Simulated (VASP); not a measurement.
# YS (Fm-3m) in VASP: single point with PBEsol

Aim: the single point of YS with PBEsol.

All numbers are computed with VASP 6.6.1; they aren't measurements. Logs are shortened: lines on timing, memory, paths and dates and some standing lists are left out, and cuts for length are marked.

### Step 1. The cell of the first run

The structure is cubic, space group Fm-3m (No. 225). The conventional cell has a = 5.461 Å, b = 5.461 Å, c = 5.461 Å, α = 90.00°, β = 90.00°, γ = 90.00°. Within 3.6 Å of Y (site symmetry m-3m) lie 6 S at 2.73 Å. Within 3.6 Å of S (site symmetry m-3m) lie 6 Y at 2.73 Å.

### Step 2. Single point, PBEsol

INCAR reads:

```
PREC     = Accurate       # precision mode
ENCUT    = 500            # plane-wave cutoff, eV
EDIFF    = 1E-6           # SCF threshold, eV
ISMEAR   = -1             # smearing method
SIGMA    = 0.1            # smearing width, eV
LREAL    = False          # projectors in reciprocal space
LASPH    = True           # aspherical terms in the spheres
NELM     = 120            # most SCF steps
ALGO     = Normal         # electronic algorithm
ISIF     = 2              # what is computed and relaxed
LWAVE    = False          # write WAVECAR
LCHARG   = True           # write CHGCAR
GGA      = PS             # functional
LELF     = True           # ELF
LVHAR    = True         
NBANDS   = 16             # bands
GGA_COMPAT= False
```

KPOINTS reads:

```
Automatic mesh
0
Gamma
  12 12 12
```

POSCAR reads:

```
YS
1.0
    0.0000000000      2.7303330768      2.7303330768
    2.7303330768      0.0000000000      2.7303330768
    2.7303330768      2.7303330768      0.0000000000
Y S
1 1
Direct
    0.5000000000      0.5000000000      0.5000000000
    0.0000000000      0.0000000000      0.0000000000
```

Potentials or basis: VASP PAW PBE potentials, release 64 (Y_sv, S).

Run with:

```bash
cat potpaw_PBE.64/Y_sv/POTCAR potpaw_PBE.64/S/POTCAR > POTCAR
mpirun -np 1 vasp_std > vasp.out
```

OUTCAR:

```text
PREC = Accurate
   ENCUT = 500
   EDIFF = 1E-6
   ISMEAR = -1
   LREAL = False
   LASPH = True
   NELM = 120
   ISIF = 2
   GGA = PS

 ion  position               nearest neighbor table
   1  0.500  0.500  0.500-   2 2.73   2 2.73   2 2.73   2 2.73   2 2.73   2 2.73
   2  0.000  0.000  0.000-   1 2.73   1 2.73   1 2.73   1 2.73   1 2.73   1 2.73

  LATTYP: Found a face centered cubic cell.
 ALAT       =     5.4606661536

  Lattice vectors:

 A1 = (   0.0000000000,   2.7303330768,   2.7303330768)
 A2 = (   2.7303330768,   0.0000000000,   2.7303330768)
 A3 = (   2.7303330768,   2.7303330768,   0.0000000000)

Analysis of symmetry for initial positions (statically):
=====================================================================
 Subroutine PRICEL returns:
 Original cell was already a primitive cell.

 Routine SETGRP: Setting up the symmetry group for a
 face centered cubic supercell.

 Subroutine GETGRP returns: Found 48 space group operations
 (whereof 48 operations were pure point group operations)
 out of a pool of 48 trial point group operations.

The static configuration has the point symmetry O_h .

Analysis of symmetry for dynamics (positions and initial velocities):
=====================================================================
 Subroutine PRICEL returns:
 Original cell was already a primitive cell.

 Routine SETGRP: Setting up the symmetry group for a
 face centered cubic supercell.

 Subroutine GETGRP returns: Found 48 space group operations
 (whereof 48 operations were pure point group operations)
 out of a pool of 48 trial point group operations.

The dynamic configuration has the point symmetry O_h .

 Subroutine INISYM returns: Found 48 space group operations
 (whereof 48 operations are pure point group operations),
 and found     1 'primitive' translations

----------------------------------------------------------------------------------------

                                     Primitive cell

  volume of cell :      40.7077

  direct lattice vectors                    reciprocal lattice vectors
     0.000000000  2.730333077  2.730333077    -0.183127840  0.183127840  0.183127840
     2.730333077  0.000000000  2.730333077     0.183127840 -0.183127840  0.183127840
     2.730333077  2.730333077  0.000000000     0.183127840  0.183127840 -0.183127840

  length of vectors
[... 80 lines left out ...]
   ENCUT  =  500.0 eV  36.75 Ry    6.06 a.u.   7.04  7.04  7.04*2*pi/ulx,y,z
   NELM   =    120;   NELMIN=  2; NELMDL= -5     # of ELM steps
   EDIFF  = 0.1E-05   stopping-criterion for ELM
   LREAL  =      F    real-space projection
   EDIFFG = 0.1E-04   stopping-criterion for IOM
   NSW    =      0    number of steps for IOM
   IBRION =     -1    ionic relax: 0-MD 1-quasi-New 2-CG
   NFREE  =      0    steps in history (QN), initial steepest desc. (CG)
   ISIF   =      2    stress and relaxation
   ISYM   =      2    0-nonsym 1-usesym 2-fastsym
   POTIM  = 0.5000    time-step for ionic-motion
   TEBEG  =    0.0;   TEEND  =   0.0 temperature during run
   PSTRESS=    0.0 pullay stress
   NELECT =      17.0000    total number of electrons
   NUPDOWN=      -1.0000    fix difference up-down
   EMIN   =  10.00;   EMAX   =-10.00  energy-range for DOS
   EFERMI =   0.00;   METHOD = LEGACY
   ISMEAR =    -1;   SIGMA  =   0.10  broadening in eV -4-tet -1-fermi 0-gaus
   EFERMI_NEDOS =   21; number of points for ismear=-14 and -15
   IALGO  =     38    algorithm
   IMIX   =      4    mixing-type and parameters
     AMIX     =   0.40;   BMIX     =  1.00
     AMIX_MAG =   1.60;   BMIX_MAG =  1.00
  volume/ion in A,a.u.               =      20.35       137.35
  Fermi-wavevector in a.u.,A,eV,Ry     =   1.223673  2.312407 20.373044  1.497377
  Thomas-Fermi vector in A             =   2.358776
   LORBIT       =      0    0 simple, 1 ext, 2 COOP (PROOUT), +10 PAW based schemes
   GGA     = PS    functional components
   LHFCALC =     F    Hartree Fock is set to
   AEXX    =    0.0000 exact exchange contribution
   IVDW    =     0    specifies the selected vdW correction
   LEPSILON=     F    determine dielectric tensor
   LRPA    =     F    only Hartree local field effects (RPA)
 non-spin polarized calculation
  energy-cutoff  :      500.00
  volume of cell :       40.71
 maximum number of plane-waves:      1056
   NGX = 15   NGY = 15   NGZ = 15

 number of electron      16.9999998 magnetization

 Free energy of the ion-electron system (eV)
  ---------------------------------------------------
  ext. energy  EPLUGINS =         0.00000000
  ---------------------------------------------------
  free energy    TOTEN  =       -15.49107850 eV

  energy without entropy =      -15.46528283  energy(sigma->0) =      -15.47818067

 E-fermi :   6.8454     XC(G=0): -10.7518

 val. band max:        6.7894705722   @ k =   0.0833   0.0000   0.0000
 cond. band min:       6.8572080831   @ k =  -0.0833   0.0833   0.0000
 fundamental gap:      0.0677375109
 Fermi energy:         6.8454404831

 k-point     1 :       0.0000    0.0000    0.0000
  band No.  band energies     occupation
      1     -36.3556      2.00000
      2     -16.3153      2.00000
      3     -16.3153      2.00000
      4     -16.3153      2.00000
      5      -8.2933      2.00000
      6       3.4635      2.00000
[... 433 lines left out ...]
      3     -16.4241      2.00000
      4     -16.3652      2.00000
      5      -7.0554      2.00000
      6       0.0638      2.00000
[... 8 lines left out ...]
     15      14.0911      0.00000
     16      14.4740      0.00000

 [... further k-points ...]

------------------------ aborting loop because EDIFF is reached ----------------------------------------

  FORCE on cell =-STRESS in cart. coord.  units (eV):
  Direction    XX          YY          ZZ          XY          YZ          ZX
  --------------------------------------------------------------------------------------
  -------------------------------------------------------------------------------------
  Total       -0.0170935     -0.0170935     -0.0170935      0.0000000     -0.0000000      0.0000000
  in kB       -0.6727680     -0.6727680     -0.6727680      0.0000000     -0.0000000      0.0000000
  external PRESSURE =      -0.6727680 kB  Pullay stress =       0.0000000 kB

 VOLUME and BASIS-vectors are now :
 -----------------------------------------------------------------------------
  energy-cutoff  :      500.00
  volume of cell :       40.71
      direct lattice vectors                 reciprocal lattice vectors
     0.000000000  2.730333077  2.730333077    -0.183127840  0.183127840  0.183127840
     2.730333077  0.000000000  2.730333077     0.183127840 -0.183127840  0.183127840
     2.730333077  2.730333077  0.000000000     0.183127840  0.183127840 -0.183127840

 POSITION                                       TOTAL-FORCE (eV/Angst)
 -----------------------------------------------------------------------------------
      2.73033      2.73033      2.73033         0.000000     -0.000000     -0.000000
      0.00000      0.00000      0.00000         0.000000      0.000000      0.000000
 -----------------------------------------------------------------------------------
    total drift:                                0.000000      0.000000      0.000000

  FREE ENERGIE OF THE ION-ELECTRON SYSTEM (eV)
  ---------------------------------------------------
  free  energy   TOTEN  =       -15.4910785047 eV

  energy  without entropy=      -15.4652828300  energy(sigma->0) =      -15.47818067
```

OSZICAR:

```text
N       E                     dE             d eps       ncg     rms          rms(c)
DAV:   1     0.567201843250E+02    0.56720E+02   -0.76251E+03  2312   0.934E+02
DAV:   2    -0.123670050078E+02   -0.69087E+02   -0.64825E+02  3136   0.210E+02
DAV:   3    -0.161467428869E+02   -0.37797E+01   -0.37552E+01  3568   0.369E+01
DAV:   4    -0.162381825513E+02   -0.91440E-01   -0.91423E-01  2736   0.543E+00
DAV:   5    -0.162403129904E+02   -0.21304E-02   -0.21304E-02  3360   0.660E-01    0.277E+01
DAV:   6    -0.155556033534E+02    0.68471E+00   -0.91444E-01  2768   0.617E+00    0.201E+01
DAV:   7    -0.155042917414E+02    0.51312E-01   -0.41359E-01  3456   0.412E+00    0.597E+00
DAV:   8    -0.154918821503E+02    0.12410E-01   -0.86445E-02  2784   0.187E+00    0.506E-01
DAV:   9    -0.154911591357E+02    0.72301E-03   -0.62329E-03  2688   0.531E-01    0.205E-01
DAV:  10    -0.154910814845E+02    0.77651E-04   -0.30370E-04  2952   0.145E-01    0.136E-01
DAV:  11    -0.154910846079E+02   -0.31234E-05   -0.12526E-04  3024   0.781E-02    0.102E-01
DAV:  12    -0.154910784284E+02    0.61795E-05   -0.24797E-05  2752   0.372E-02    0.289E-02
DAV:  13    -0.154910785047E+02   -0.76333E-07   -0.13309E-06  2024   0.901E-03
   1 F= -.15491079E+02 E0= -.15478181E+02  d E =-.257957E-01
```

It took 59 s on 1 thread of Intel Xeon (Emerald Rapids), shared host; peak memory 0.2 GiB.

What came out:

| Quantity | Value |
| --- | --- |
| Free energy | -15.4911 eV |
| Pressure | -0.1 GPa |
| Band gap on the k mesh | zero (an odd number of electrons rules out a gap without spin polarisation) |

Levels at points of the mesh, in eV from the Fermi level:
```tsv
k point	band 5	band 6	band 7	band 8	band 9	band 10	band 11	band 12	band 13	band 14
(0.00, 0.00, 0.00)	-15.14	-3.38	-3.38	-3.38	-0.20	-0.20	-0.20	0.66	0.66	1.38
(0.50, 0.00, 0.00)	-13.76	-7.19	-5.29	-5.29	2.04	2.77	2.86	2.86	5.98	5.98
(0.50, 0.50, 0.00)	-14.49	-5.52	-4.09	-4.09	-2.41	1.94	3.27	3.92	3.92	4.21
```

Caveat: the PAW data sets were made with another functional, which shifts forces and pressure a little; an odd number of electrons without spin polarisation forces a metal; a magnetic or distorted state may lie lower.

The gap in the log of VASP goes by the Fermi energy; the results here count the filled bands.